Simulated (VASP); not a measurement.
# ScIr2 (Fd-3m) in VASP: further runs

Runs on ScIr2. Level: r2SCAN. Tasks: single point.

All numbers are computed with VASP 6.6.1; they aren't measurements. Logs are shortened: lines on timing, memory, paths and dates and some standing lists are left out, and cuts for length are marked.

## (1) The cell of the first run

Symmetry: Fd-3m, No. 227, cubic system. The conventional cell has a = 7.410 Å, b = 7.410 Å, c = 7.410 Å, α = 90.00°, β = 90.00°, γ = 90.00°. Within 4.0 Å of Sc (site symmetry -43m) lie 12 Ir at 3.07 Å and 4 Sc at 3.21 Å. Within 3.5 Å of Ir (site symmetry -3m) lie 6 Ir at 2.62 Å and 6 Sc at 3.07 Å.

## (2) Single point, r2SCAN

The input, POSCAR:

```
ScIr2
1.0
    0.0000000000      3.7052342700      3.7052342700
    3.7052342700      0.0000000000      3.7052342700
    3.7052342700      3.7052342700      0.0000000000
Sc Ir
2 4
Direct
    0.0000000000      0.0000000000      0.0000000000
    0.2500000000      0.2500000000      0.2500000000
    0.6250000000      0.6250000000      0.6250000000
    0.1250000000      0.6250000000      0.6250000000
    0.6250000000      0.6250000000      0.1250000000
    0.6250000000      0.1250000000      0.6250000000
```

The input, INCAR.step1:

```
ALGO = Normal
EDIFF = 1E-4
ENCUT = 520
GGA = PE
ISMEAR = -1
LASPH = True
LCHARG = False
LREAL = False
LWAVE = True
NBANDS = 38
NELM = 80
PREC = Accurate
SIGMA = 0.1
```

The input, INCAR.step2:

```
ALGO = Normal
EDIFF = 1E-6
ENCUT = 520
ISIF = 2
ISMEAR = -1
ISTART = 1
LASPH = True
LCHARG = True
LELF = True
LMIXTAU = True
LREAL = False
LVHAR = True
LWAVE = False
METAGGA = R2SCAN
NBANDS = 38
NELM = 80
PREC = Accurate
SIGMA = 0.1
```

The input, KPOINTS:

```
k-points
0
Gamma
  8 8 8
```

Potentials or basis: VASP PAW PBE potentials, release 64 (Sc_sv, Ir).

Launch:

```
$ cat potpaw_PBE.64/Sc_sv/POTCAR potpaw_PBE.64/Ir/POTCAR > POTCAR
$ cp INCAR.step1 INCAR
$ mpirun -np 1 vasp_std > vasp.out
$ cp INCAR.step2 INCAR
$ mpirun -np 1 vasp_std > vasp.out
```

OUTCAR:

```text
EDIFF = 1E-6
   ENCUT = 520
   ISIF = 2
   ISMEAR = -1
   ISTART = 1
   LASPH = True
   LREAL = False
   METAGGA = R2SCAN
   NELM = 80
   PREC = Accurate

 ion  position               nearest neighbor table
   1  0.000  0.000  0.000-   5 3.07   6 3.07   4 3.07   5 3.07   4 3.07   6 3.07   3 3.07   3 3.07
                             3 3.07   4 3.07   5 3.07   6 3.07   2 3.21   2 3.21   2 3.21   2 3.21
   2  0.250  0.250  0.250-   4 3.07   6 3.07   4 3.07   5 3.07   5 3.07   6 3.07   3 3.07   6 3.07
                             3 3.07   3 3.07   4 3.07   5 3.07   1 3.21   1 3.21   1 3.21   1 3.21
   3  0.625  0.625  0.625-   4 2.62   5 2.62   6 2.62   5 2.62   6 2.62   4 2.62   1 3.07   2 3.07
                             1 3.07   2 3.07   1 3.07   2 3.07
   4  0.125  0.625  0.625-   3 2.62   5 2.62   6 2.62   3 2.62   5 2.62   6 2.62   2 3.07   1 3.07
                             2 3.07   1 3.07   1 3.07   2 3.07
   5  0.625  0.625  0.125-   3 2.62   3 2.62   4 2.62   6 2.62   6 2.62   4 2.62   1 3.07   2 3.07
                             1 3.07   2 3.07   1 3.07   2 3.07
   6  0.625  0.125  0.625-   3 2.62   5 2.62   3 2.62   4 2.62   5 2.62   4 2.62   1 3.07   2 3.07
                             1 3.07   2 3.07   1 3.07   2 3.07

  LATTYP: Found a face centered cubic cell.
 ALAT       =     7.4104685400

  Lattice vectors:

 A1 = (   0.0000000000,   3.7052342700,   3.7052342700)
 A2 = (   3.7052342700,   0.0000000000,   3.7052342700)
 A3 = (   3.7052342700,   3.7052342700,   0.0000000000)

Analysis of symmetry for initial positions (statically):
=====================================================================
 Subroutine PRICEL returns:
 Original cell was already a primitive cell.

 Routine SETGRP: Setting up the symmetry group for a
 face centered cubic supercell.

 Subroutine GETGRP returns: Found 48 space group operations
 (whereof 24 operations were pure point group operations)
 out of a pool of 48 trial point group operations.

The static configuration has the point symmetry T_d .
 The point group associated with its full space group is O_h .

Analysis of symmetry for dynamics (positions and initial velocities):
=====================================================================
 Subroutine PRICEL returns:
 Original cell was already a primitive cell.

 Routine SETGRP: Setting up the symmetry group for a
 face centered cubic supercell.

 Subroutine GETGRP returns: Found 48 space group operations
 (whereof 24 operations were pure point group operations)
 out of a pool of 48 trial point group operations.

The dynamic configuration has the point symmetry T_d .
 The point group associated with its full space group is O_h .

 Subroutine INISYM returns: Found 48 space group operations
 (whereof 24 operations are pure point group operations),
 and found     1 'primitive' translations

----------------------------------------------------------------------------------------

                                     Primitive cell

  volume of cell :     101.7366

  direct lattice vectors                    reciprocal lattice vectors
     0.000000000  3.705234270  3.705234270    -0.134944234  0.134944234  0.134944234
     3.705234270  0.000000000  3.705234270     0.134944234 -0.134944234  0.134944234
     3.705234270  3.705234270  0.000000000     0.134944234  0.134944234 -0.134944234

  length of vectors
     5.239992556  5.239992556  5.239992556     0.233730269  0.233730269  0.233730269

  position of ions in fractional coordinates (direct lattice)
     0.000000000  0.000000000  0.000000000
     0.250000000  0.250000000  0.250000000
     0.625000000  0.625000000  0.625000000
     0.125000000  0.625000000  0.625000000
     0.625000000  0.625000000  0.125000000
     0.625000000  0.125000000  0.625000000

  ion indices of the primitive-cell ions
   primitive index   ion index
                 1           1
                 2           2
                 3           3
                 4           4
                 5           5
                 6           6

----------------------------------------------------------------------------------------

 KPOINTS: k-points

Automatic generation of k-mesh.
 Grid dimensions read from file:
 generate k-points for:    8    8    8

 Generating k-lattice:

  Cartesian coordinates                     Fractional coordinates (reciprocal lattice)
    -0.016868029  0.016868029  0.016868029     0.125000000  0.000000000  0.000000000
     0.016868029 -0.016868029  0.016868029     0.000000000  0.125000000  0.000000000
     0.016868029  0.016868029 -0.016868029     0.000000000  0.000000000  0.125000000

  Length of vectors
     0.029216284  0.029216284  0.029216284

  Shift w.r.t. Gamma in fractional coordinates (k-lattice)
     0.000000000  0.000000000  0.000000000

 Subroutine IBZKPT returns following result:
 ===========================================

 Found     29 irreducible k-points:

 Following reciprocal coordinates:
            Coordinates               Weight
  0.000000  0.000000  0.000000      1.000000
  0.125000  0.000000  0.000000      8.000000
  0.250000  0.000000  0.000000      8.000000
  0.375000  0.000000  0.000000      8.000000
  0.500000  0.000000  0.000000      4.000000
  0.125000  0.125000  0.000000      6.000000
[... 16 lines left out ...]
  0.500000  0.250000  0.125000     48.000000
 -0.375000  0.250000  0.125000     24.000000
 [... further k-points ...]
   k-points           NKPTS =     29   k-points in BZ     NKDIM =     29   number of bands    NBANDS=     38
   number of dos      NEDOS =    301   number of ions     NIONS =      6
   total plane-waves  NPLWV =  64000
   dimension x,y,z NGX =    40 NGY =   40 NGZ =   40
   dimension x,y,z NGXF=    80 NGYF=   80 NGZF=   80
   ions per type =               2   4
   NGX,Y,Z   is equivalent  to a cutoff of  12.69, 12.69, 12.69 a.u.
   NGXF,Y,Z  is equivalent  to a cutoff of  25.38, 25.38, 25.38 a.u.
 SYSTEM =  unknown system
   PREC   = accura    normal or accurate (medium, high low for compatibility)
   ISTART =      1    job   : 0-new  1-cont  2-samecut
   ICHARG =      0    charge: 1-file 2-atom 10-const
   ISPIN  =      1    spin polarized calculation?
   LNONCOLLINEAR =      F non collinear calculations
   LSORBIT =      F    spin-orbit coupling
   LASPH  =      T    aspherical Exc in radial PAW
   ENCUT  =  520.0 eV  38.22 Ry    6.18 a.u.   9.74  9.74  9.74*2*pi/ulx,y,z
   NELM   =     80;   NELMIN=  2; NELMDL=  0     # of ELM steps
   EDIFF  = 0.1E-05   stopping-criterion for ELM
   LREAL  =      F    real-space projection
   EDIFFG = 0.1E-04   stopping-criterion for IOM
   NSW    =      0    number of steps for IOM
   IBRION =     -1    ionic relax: 0-MD 1-quasi-New 2-CG
   NFREE  =      0    steps in history (QN), initial steepest desc. (CG)
   ISIF   =      2    stress and relaxation
   ISYM   =      2    0-nonsym 1-usesym 2-fastsym
   POTIM  = 0.5000    time-step for ionic-motion
   TEBEG  =    0.0;   TEEND  =   0.0 temperature during run
   PSTRESS=    0.0 pullay stress
   NELECT =      58.0000    total number of electrons
   NUPDOWN=      -1.0000    fix difference up-down
   EMIN   =  10.00;   EMAX   =-10.00  energy-range for DOS
   EFERMI =   0.00;   METHOD = LEGACY
   ISMEAR =    -1;   SIGMA  =   0.10  broadening in eV -4-tet -1-fermi 0-gaus
   EFERMI_NEDOS =   21; number of points for ismear=-14 and -15
   IALGO  =     38    algorithm
   IMIX   =      4    mixing-type and parameters
     AMIX     =   0.40;   BMIX     =  1.00
     AMIX_MAG =   1.60;   BMIX_MAG =  1.00
  volume/ion in A,a.u.               =      16.96       114.43
  Fermi-wavevector in a.u.,A,eV,Ry     =   1.357454  2.565216 25.071206  1.842682
  Thomas-Fermi vector in A             =   2.484371
   LORBIT       =      0    0 simple, 1 ext, 2 COOP (PROOUT), +10 PAW based schemes
   METAGGA = R2SCAN    functional components
   LHFCALC =     F    Hartree Fock is set to
   AEXX    =    0.0000 exact exchange contribution
   IVDW    =     0    specifies the selected vdW correction
   LEPSILON=     F    determine dielectric tensor
   LRPA    =     F    only Hartree local field effects (RPA)
 non-spin polarized calculation
  energy-cutoff  :      520.00
  volume of cell :      101.74
 maximum number of plane-waves:      2764
   NGX = 19   NGY = 19   NGZ = 19

 number of electron      58.0000004 magnetization

 Free energy of the ion-electron system (eV)
  ---------------------------------------------------
  ext. energy  EPLUGINS =         0.00000000
  ---------------------------------------------------
  free energy    TOTEN  =      -237.21398749 eV

  energy without entropy =     -237.08458256  energy(sigma->0) =     -237.14928502

 E-fermi :   7.3454     XC(G=0): -13.3879

 val. band max:        7.3336313597   @ k =   0.2500   0.1250   0.0000
 cond. band min:       7.3722950340   @ k =   0.1250   0.0000   0.0000
 fundamental gap:      0.0386636743
 Fermi energy:         7.3454397978

 k-point     1 :       0.0000    0.0000    0.0000
  band No.  band energies     occupation
      1     -44.6978      2.00000
      2     -44.6505      2.00000
      3     -22.3853      2.00000
      4     -22.3853      2.00000
      5     -22.3852      2.00000
      6     -22.2584      2.00000
[... 30 lines left out ...]
     37       9.8866      0.00000
     38       9.8866      0.00000

 k-point     2 :       0.1250    0.0000    0.0000
  band No.  band energies     occupation
      1     -44.6964      2.00000
      2     -44.6518      2.00000
      3     -22.3869      2.00000
      4     -22.3869      2.00000
      5     -22.3840      2.00000
      6     -22.2606      2.00000
[... 30 lines left out ...]
     37       9.8865      0.00000
     38       9.9310      0.00000

 k-point     3 :       0.2500    0.0000    0.0000
  band No.  band energies     occupation
      1     -44.6926      2.00000
      2     -44.6554      2.00000
      3     -22.3907      2.00000
      4     -22.3907      2.00000
      5     -22.3828      2.00000
      6     -22.2637      2.00000
[... 30 lines left out ...]
     37       9.8862      0.00000
     38      10.4048      0.00000

 k-point     4 :       0.3750    0.0000    0.0000
  band No.  band energies     occupation
      1     -44.6880      2.00000
      2     -44.6600      2.00000
      3     -22.3942      2.00000
      4     -22.3942      2.00000
      5     -22.3846      2.00000
      6     -22.2637      2.00000
[... 30 lines left out ...]
     37       9.9079      0.00000
     38      10.0538      0.00000
[... 703 lines left out ...]
      4     -22.3960      2.00000
      5     -22.3661      2.00000
      6     -22.2794      2.00000
[... 30 lines left out ...]
     37       9.8193      0.00000
     38      10.4318      0.00000

 k-point    23 :       0.5000    0.2500    0.1250
  band No.  band energies     occupation
      1     -44.6847      2.00000
      2     -44.6632      2.00000
      3     -22.4095      2.00000
      4     -22.3996      2.00000
      5     -22.3592      2.00000
      6     -22.2859      2.00000
[... 30 lines left out ...]
     37       9.8281      0.00000
     38      10.3219      0.00000

 k-point    24 :      -0.3750    0.2500    0.1250
  band No.  band energies     occupation
      1     -44.6821      2.00000
      2     -44.6657      2.00000
      3     -22.4123      2.00000
      4     -22.4012      2.00000
      5     -22.3568      2.00000
      6     -22.2881      2.00000
[... 30 lines left out ...]
     37       9.8993      0.00000
     38      10.1096      0.00000

 [... further k-points ...]

------------------------ aborting loop because EDIFF is reached ----------------------------------------

  FORCE on cell =-STRESS in cart. coord.  units (eV):
  Direction    XX          YY          ZZ          XY          YZ          ZX
  --------------------------------------------------------------------------------------
  -------------------------------------------------------------------------------------
  Total       -2.1472502     -2.1472502     -2.1472502      0.0000000      0.0000000      0.0000000
  in kB      -33.8155314    -33.8155314    -33.8155314      0.0000000      0.0000000      0.0000000
  external PRESSURE =     -33.8155314 kB  Pullay stress =       0.0000000 kB

 VOLUME and BASIS-vectors are now :
 -----------------------------------------------------------------------------
  energy-cutoff  :      520.00
  volume of cell :      101.74
      direct lattice vectors                 reciprocal lattice vectors
     0.000000000  3.705234270  3.705234270    -0.134944234  0.134944234  0.134944234
     3.705234270  0.000000000  3.705234270     0.134944234 -0.134944234  0.134944234
     3.705234270  3.705234270  0.000000000     0.134944234  0.134944234 -0.134944234

 POSITION                                       TOTAL-FORCE (eV/Angst)
 -----------------------------------------------------------------------------------
      0.00000      0.00000      0.00000         0.000000      0.000000      0.000000
      1.85262      1.85262      1.85262         0.000000      0.000000      0.000000
      4.63154      4.63154      4.63154        -0.000000     -0.000000     -0.000000
      4.63154      2.77893      2.77893        -0.000000     -0.000000     -0.000000
      2.77893      2.77893      4.63154        -0.000000     -0.000000     -0.000000
      2.77893      4.63154      2.77893        -0.000000     -0.000000     -0.000000
 -----------------------------------------------------------------------------------
    total drift:                                0.000000      0.000000      0.000000

  FREE ENERGIE OF THE ION-ELECTRON SYSTEM (eV)
  ---------------------------------------------------
  free  energy   TOTEN  =      -237.2139874877 eV

  energy  without entropy=     -237.0845825579  energy(sigma->0) =     -237.14928502
```

Run time: 8.9 min. Hardware: 1 thread of Intel Xeon Platinum 8259CL at 2.50GHz (Skylake/Cascade Lake), shared host; peak memory 0.31 GiB.

What came out:

```yaml
Free_energy: -237.2140 eV
Pressure: -3.4 GPa
Band_gap_on_the_k_mesh: zero (bands 29 and 30 overlap by 0.64 eV)
```

Levels at points of the mesh, in eV from the Fermi level:
| k point | band 27 | band 28 | band 29 | band 30 | band 31 | band 32 |
| --- | --- | --- | --- | --- | --- | --- |
| (0.00, 0.00, 0.00) | -0.55 | -0.55 | -0.34 | -0.34 | -0.34 | 1.26 |
| (0.50, 0.00, 0.00) | -0.81 | -0.33 | -0.33 | 0.91 | 0.91 | 1.06 |
| (0.50, 0.50, 0.00) | -0.70 | -0.70 | -0.57 | -0.57 | 0.50 | 0.50 |

Caveat: the cell stands under tension; the PAW data sets were made with another functional, which shifts forces and pressure a little; spin-orbit coupling is left out, which moves the levels of the heavy elements.

## (3) Single point, r2SCAN

This run uses another cell than the first one, of 17.29 Å³/atom.

Edit POSCAR of step 2 so:

```diff
@@ -2,5 +2,5 @@
 1.0
-    0.0000000000      3.7052342700      3.7052342700
-    3.7052342700      0.0000000000      3.7052342700
-    3.7052342700      3.7052342700      0.0000000000
+    0.0000000000      3.7292949000      3.7292949000
+    3.7292949000      0.0000000000      3.7292949000
+    3.7292949000      3.7292949000      0.0000000000
 Sc Ir
```

The input, INCAR.step1:

```
SYSTEM = ScIr2
ALGO = Normal
EDIFF = 1E-4
ENCUT = 520
GGA = PE
ISMEAR = -1
LASPH = .TRUE.
LCHARG = .FALSE.
LREAL = .FALSE.
LWAVE = .TRUE.
NBANDS = 38
NELM = 60
PREC = Accurate
SIGMA = 0.1
```

The input, INCAR.step2:

```
SYSTEM = ScIr2
ALGO = Normal
EDIFF = 1E-7
ENCUT = 520
ISIF = 2
ISMEAR = -1
ISTART = 1
LASPH = .TRUE.
LCHARG = .FALSE.
LMIXTAU = .TRUE.
LREAL = .FALSE.
LWAVE = .FALSE.
METAGGA = R2SCAN
NBANDS = 38
NELM = 60
PREC = Accurate
SIGMA = 0.1
```

The input, KPOINTS:

```
k-points
0
G
  8 8 8
  0 0 0
```

Potentials or basis: VASP PAW PBE potentials, release 64 (Sc_sv, Ir).

Launch:

```
$ cat potpaw_PBE.64/Sc_sv/POTCAR potpaw_PBE.64/Ir/POTCAR > POTCAR
$ cp INCAR.step1 INCAR
$ mpirun -np 1 vasp_std > vasp.out
$ cp INCAR.step2 INCAR
$ mpirun -np 1 vasp_std > vasp.out
```

Wall time 11 min (1 thread of Intel Xeon Platinum 8259CL at 2.50GHz (Skylake/Cascade Lake), shared host); peak memory 0.31 GiB.

Results (log left out):

| Property | Result |
| --- | --- |
| Free energy | -237.1466 eV |
| Pressure | -7.5 GPa |
| Band gap on the k mesh | zero (bands 29 and 30 overlap by 0.62 eV) |

Levels at points of the mesh, in eV from the Fermi level:
```
           k point  band 26  band 27  band 28  band 29  band 30  band 31  band 32  band 33
(0.00, 0.00, 0.00)    -0.66    -0.52    -0.52    -0.33    -0.33    -0.33     1.22     2.07
(0.50, 0.00, 0.00)    -0.84    -0.79    -0.33    -0.33     0.90     0.90     1.04     1.10
(0.50, 0.50, 0.00)    -2.63    -0.68    -0.68    -0.56    -0.56     0.49     0.49     1.92
```

Caveat: the cell stands under tension; the PAW data sets were made with another functional, which shifts forces and pressure a little; spin-orbit coupling is left out, which moves the levels of the heavy elements.

(Part 1 of 2 ends here.)

The gap in the log of VASP goes by the Fermi energy; the results here count the filled bands.